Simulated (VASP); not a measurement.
# Li (Im-3m) in VASP: a series of runs

The runs below take Li through single point, with PBEsol.

All numbers are computed with VASP 6.6.1; they aren't measurements. Logs are shortened: lines on timing, memory, paths and dates and some standing lists are left out, and cuts for length are marked.

**1. The structure**

The structure is cubic, space group Im-3m (No. 229). The conventional cell has a = 3.430 Å, b = 3.430 Å, c = 3.430 Å, α = 90.00°, β = 90.00°, γ = 90.00°. Around Li (site symmetry m-3m) lie 8 Li at 2.97 Å.

**2. Single point, PBEsol**

Contents of INCAR:

```
SYSTEM = Li
PREC = Accurate ; ENCUT = 520
EDIFF = 1E-7 ; ISMEAR = -1
SIGMA = 0.1 ; LREAL = .FALSE.
LASPH = .TRUE. ; NELM = 80
ALGO = Normal ; ISIF = 2
LWAVE = .FALSE. ; LCHARG = .FALSE.
GGA = PS ; NBANDS = 8
```

Contents of KPOINTS:

```
Automatic mesh
0
G
  13 13 13
  0 0 0
```

Contents of POSCAR:

```
Li
1.0
   -1.7148604760      1.7148604760      1.7148604760
    1.7148604760     -1.7148604760      1.7148604760
    1.7148604760      1.7148604760     -1.7148604760
Li
1
Direct
    0.0000000000      0.0000000000      0.0000000000
```

Potentials or basis: VASP PAW PBE potentials, release 64 (Li_sv).

On the command line:

```sh
cat potpaw_PBE.64/Li_sv/POTCAR > POTCAR
mpirun -np 1 vasp_std > vasp.out
```

OUTCAR:

```text
SYSTEM = Li
   PREC = Accurate
   ENCUT = 520
   EDIFF = 1E-7
   ISMEAR = -1
   LREAL = .FALSE.
   LASPH = .TRUE.
   NELM = 80
   ISIF = 2
   GGA = PS

 ion  position               nearest neighbor table
   1  0.000  0.000  0.000-

  LATTYP: Found a body centered cubic cell.
 ALAT       =     3.4297209520

  Lattice vectors:

 A1 = (  -1.7148604760,   1.7148604760,   1.7148604760)
 A2 = (   1.7148604760,  -1.7148604760,   1.7148604760)
 A3 = (   1.7148604760,   1.7148604760,  -1.7148604760)

Analysis of symmetry for initial positions (statically):
=====================================================================
 Subroutine PRICEL returns:
 Original cell was already a primitive cell.

 Routine SETGRP: Setting up the symmetry group for a
 body centered cubic supercell.

 Subroutine GETGRP returns: Found 48 space group operations
[... 9 lines left out ...]

 Routine SETGRP: Setting up the symmetry group for a
 body centered cubic supercell.

 Subroutine GETGRP returns: Found 48 space group operations
[... 11 lines left out ...]
                                     Primitive cell

  volume of cell :      20.1719

  direct lattice vectors                    reciprocal lattice vectors
    -1.714860476  1.714860476  1.714860476     0.000000000  0.291568910  0.291568910
     1.714860476 -1.714860476  1.714860476     0.291568910  0.000000000  0.291568910
     1.714860476  1.714860476 -1.714860476     0.291568910  0.291568910  0.000000000

  length of vectors
     2.970225472  2.970225472  2.970225472     0.412340707  0.412340707  0.412340707

  position of ions in fractional coordinates (direct lattice)
     0.000000000  0.000000000  0.000000000

  ion indices of the primitive-cell ions
   primitive index   ion index
                 1           1

----------------------------------------------------------------------------------------

 KPOINTS: Automatic mesh

Automatic generation of k-mesh.
 Grid dimensions read from file:
 generate k-points for:   13   13   13

 Generating k-lattice:

  Cartesian coordinates                     Fractional coordinates (reciprocal lattice)
     0.000000000  0.022428378  0.022428378     0.076923077  0.000000000  0.000000000
     0.022428378  0.000000000  0.022428378     0.000000000  0.076923077  0.000000000
     0.022428378  0.022428378  0.000000000     0.000000000  0.000000000  0.076923077

  Length of vectors
     0.031718516  0.031718516  0.031718516

  Shift w.r.t. Gamma in fractional coordinates (k-lattice)
     0.000000000  0.000000000  0.000000000

 Subroutine IBZKPT returns following result:
 ===========================================

 Found     84 irreducible k-points:

 Following reciprocal coordinates:
            Coordinates               Weight
  0.000000  0.000000  0.000000      1.000000
  0.076923  0.000000  0.000000     12.000000
  0.153846  0.000000  0.000000     12.000000
  0.230769  0.000000  0.000000     12.000000
  0.307692  0.000000  0.000000     12.000000
  0.384615  0.000000  0.000000     12.000000
[... 16 lines left out ...]
  0.153846  0.076923  0.076923     24.000000
  0.230769  0.076923  0.076923     24.000000
 [... further k-points ...]
   k-points           NKPTS =     84   k-points in BZ     NKDIM =     84   number of bands    NBANDS=      8
   number of dos      NEDOS =    301   number of ions     NIONS =      1
   total plane-waves  NPLWV =  13824
   dimension x,y,z NGX =    24 NGY =   24 NGZ =   24
   dimension x,y,z NGXF=    48 NGYF=   48 NGZF=   48
   ions per type =               1
   NGX,Y,Z   is equivalent  to a cutoff of  13.43, 13.43, 13.43 a.u.
   NGXF,Y,Z  is equivalent  to a cutoff of  26.87, 26.87, 26.87 a.u.
 SYSTEM =  Li
   PREC   = accura    normal or accurate (medium, high low for compatibility)
   ISTART =      0    job   : 0-new  1-cont  2-samecut
   ICHARG =      2    charge: 1-file 2-atom 10-const
   ISPIN  =      1    spin polarized calculation?
   LNONCOLLINEAR =      F non collinear calculations
   LSORBIT =      F    spin-orbit coupling
   LASPH  =      T    aspherical Exc in radial PAW
   ENCUT  =  520.0 eV  38.22 Ry    6.18 a.u.   5.52  5.52  5.52*2*pi/ulx,y,z
   NELM   =     80;   NELMIN=  2; NELMDL= -5     # of ELM steps
   EDIFF  = 0.1E-06   stopping-criterion for ELM
   LREAL  =      F    real-space projection
   EDIFFG = 0.1E-05   stopping-criterion for IOM
   NSW    =      0    number of steps for IOM
   IBRION =     -1    ionic relax: 0-MD 1-quasi-New 2-CG
   NFREE  =      0    steps in history (QN), initial steepest desc. (CG)
   ISIF   =      2    stress and relaxation
   ISYM   =      2    0-nonsym 1-usesym 2-fastsym
   POTIM  = 0.5000    time-step for ionic-motion
   TEBEG  =    0.0;   TEEND  =   0.0 temperature during run
   PSTRESS=    0.0 pullay stress
   NELECT =       3.0000    total number of electrons
   NUPDOWN=      -1.0000    fix difference up-down
   EMIN   =  10.00;   EMAX   =-10.00  energy-range for DOS
   EFERMI =   0.00;   METHOD = LEGACY
   ISMEAR =    -1;   SIGMA  =   0.10  broadening in eV -4-tet -1-fermi 0-gaus
   EFERMI_NEDOS =   21; number of points for ismear=-14 and -15
   IALGO  =     38    algorithm
   IMIX   =      4    mixing-type and parameters
     AMIX     =   0.40;   BMIX     =  1.00
     AMIX_MAG =   1.60;   BMIX_MAG =  1.00
  volume/ion in A,a.u.               =      20.17       136.13
  Fermi-wavevector in a.u.,A,eV,Ry     =   0.867361  1.639074 10.235864  0.752315
  Thomas-Fermi vector in A             =   1.985884
   LORBIT       =      0    0 simple, 1 ext, 2 COOP (PROOUT), +10 PAW based schemes
   GGA     = PS    functional components
   LHFCALC =     F    Hartree Fock is set to
   AEXX    =    0.0000 exact exchange contribution
   IVDW    =     0    specifies the selected vdW correction
   LEPSILON=     F    determine dielectric tensor
   LRPA    =     F    only Hartree local field effects (RPA)
 non-spin polarized calculation
  energy-cutoff  :      520.00
  volume of cell :       20.17
 maximum number of plane-waves:       559
 NGX is ok and might be reduce to    24
   NGX = 11   NGY = 11   NGZ = 11

 number of electron       3.0000002 magnetization

 Free energy of the ion-electron system (eV)
  ---------------------------------------------------
  ext. energy  EPLUGINS =         0.00000000
  ---------------------------------------------------
  free energy    TOTEN  =        -1.97421768 eV

  energy without entropy =       -1.95892808  energy(sigma->0) =       -1.96657288

 E-fermi :   0.6763     XC(G=0):  -7.0294

 val. band max:        0.6639795378   @ k =  -0.3846   0.4615   0.0769
 cond. band min:       0.7092706040   @ k =   0.4615   0.0000   0.0000
 fundamental gap:      0.0452910662
 Fermi energy:         0.6762762597

 k-point     1 :       0.0000    0.0000    0.0000
  band No.  band energies     occupation
      1     -45.2647      2.00000
      2      -2.9206      2.00000
      3      15.3210      0.00000
      4      15.3210      0.00000
      5      15.3210      0.00000
      6      20.0580      0.00000
      7      20.0580      0.00000
      8      20.0580      0.00000

 k-point     2 :       0.0769    0.0000    0.0000
  band No.  band energies     occupation
      1     -45.2635      2.00000
      2      -2.8085      2.00000
      3      14.5479      0.00000
      4      14.7716      0.00000
      5      15.1230      0.00000
      6      18.5913      0.00000
      7      18.7927      0.00000
      8      20.1710      0.00000

 k-point     3 :       0.1538    0.0000    0.0000
  band No.  band energies     occupation
      1     -45.2602      2.00000
      2      -2.4723      2.00000
      3      12.4536      0.00000
      4      13.7233      0.00000
      5      14.5851      0.00000
      6      17.3316      0.00000
      7      17.6548      0.00000
      8      19.8829      0.00000

 k-point     4 :       0.2308    0.0000    0.0000
  band No.  band energies     occupation
      1     -45.2555      2.00000
      2      -1.9122      2.00000
      3       9.9788      0.00000
      4      12.7170      0.00000
      5      13.8979      0.00000
      6      16.1385      0.00000
      7      17.4231      0.00000
      8      20.2146      0.00000

 k-point     5 :       0.3077    0.0000    0.0000
  band No.  band energies     occupation
      1     -45.2505      2.00000
      2      -1.1367      2.00000
      3       7.6372      0.00000
      4      11.9140      0.00000
      5      13.2641      0.00000
      6      15.2387      0.00000
      7      17.4885      0.00000
      8      20.9923      0.00000

 k-point     6 :       0.3846    0.0000    0.0000
  band No.  band energies     occupation
      1     -45.2463      2.00000
      2      -0.1883      1.99965
      3       5.6104      0.00000
      4      11.3643      0.00000
      5      12.8001      0.00000
      6      14.6376      0.00000
      7      17.6784      0.00000
      8      22.0610      0.00000

 k-point     7 :       0.4615    0.0000    0.0000
  band No.  band energies     occupation
      1     -45.2439      2.00000
      2       0.7093      0.83651
      3       4.1660      0.00000
      4      11.0862      0.00000
      5      12.5583      0.00000
      6      14.3368      0.00000
      7      17.8378      0.00000
      8      23.1084      0.00000
[... 133 lines left out ...]
 k-point    20 :       0.3846    0.2308    0.0000
  band No.  band energies     occupation
      1     -45.2417      2.00000
      2       1.8877      0.00001
      3       3.8287      0.00000
      4       7.5235      0.00000
      5      11.3607      0.00000
      6      18.3833      0.00000
      7      20.0777      0.00000
      8      21.3672      0.00000

 k-point    21 :       0.3077    0.3077    0.0000
  band No.  band energies     occupation
      1     -45.2413      2.00000
      2       2.2761      0.00000
      3       3.6673      0.00000
      4       6.9327      0.00000
      5      11.3168      0.00000
      6      19.2418      0.00000
      7      19.9307      0.00000
      8      20.9078      0.00000

 k-point    22 :       0.0769    0.0769    0.0769
  band No.  band energies     occupation
      1     -45.2582      2.00000
      2      -2.2482      2.00000
      3      12.5081      0.00000
      4      12.5081      0.00000
      5      12.6816      0.00000
      6      18.1021      0.00000
      7      18.1021      0.00000
      8      21.4549      0.00000

 k-point    23 :       0.1538    0.0769    0.0769
  band No.  band energies     occupation
      1     -45.2539      2.00000
      2      -1.6873      2.00000
      3      10.0552      0.00000
      4      11.4882      0.00000
      5      11.8551      0.00000
      6      18.2066      0.00000
      7      18.4105      0.00000
      8      21.3060      0.00000

 k-point    24 :       0.2308    0.0769    0.0769
  band No.  band energies     occupation
      1     -45.2494      2.00000
      2      -0.9073      2.00000
      3       7.7182      0.00000
      4      10.6768      0.00000
      5      11.2098      0.00000
      6      17.9958      0.00000
      7      18.6391      0.00000
      8      21.6402      0.00000

 [... further k-points ...]
[... 5 lines left out ...]
  --------------------------------------------------------------------------------------
  -------------------------------------------------------------------------------------
  Total       -0.0062591     -0.0062591     -0.0062591      0.0000000      0.0000000     -0.0000000
  in kB       -0.4971358     -0.4971358     -0.4971358      0.0000000      0.0000000     -0.0000000
  external PRESSURE =      -0.4971358 kB  Pullay stress =       0.0000000 kB

 VOLUME and BASIS-vectors are now :
 -----------------------------------------------------------------------------
  energy-cutoff  :      520.00
  volume of cell :       20.17
      direct lattice vectors                 reciprocal lattice vectors
    -1.714860476  1.714860476  1.714860476     0.000000000  0.291568910  0.291568910
     1.714860476 -1.714860476  1.714860476     0.291568910  0.000000000  0.291568910
     1.714860476  1.714860476 -1.714860476     0.291568910  0.291568910  0.000000000

 POSITION                                       TOTAL-FORCE (eV/Angst)
 -----------------------------------------------------------------------------------
      0.00000      0.00000      0.00000         0.000000     -0.000000      0.000000
 -----------------------------------------------------------------------------------
    total drift:                               -0.000000     -0.000000      0.000000

  FREE ENERGIE OF THE ION-ELECTRON SYSTEM (eV)
  ---------------------------------------------------
  free  energy   TOTEN  =        -1.9742176847 eV

  energy  without entropy=       -1.9589280765  energy(sigma->0) =       -1.96657288
```

Run time: 9.4 s. Hardware: 1 thread of AMD EPYC 7R13 (Zen 3), shared host; peak memory 0.1 GiB.

What came out:

```yaml
Free_energy: -1.9742 eV
Band_gap_on_the_k_mesh: none (metal or under the smearing width)
```

Caveat: the cutoff is under 1.25 times the usual one of these potentials, so pressure, stress and relaxed cells hold a basis-set (Pulay) error; the PAW data sets were made with another functional, which shifts forces and pressure a little.

(Continued in part 2 of 2.)
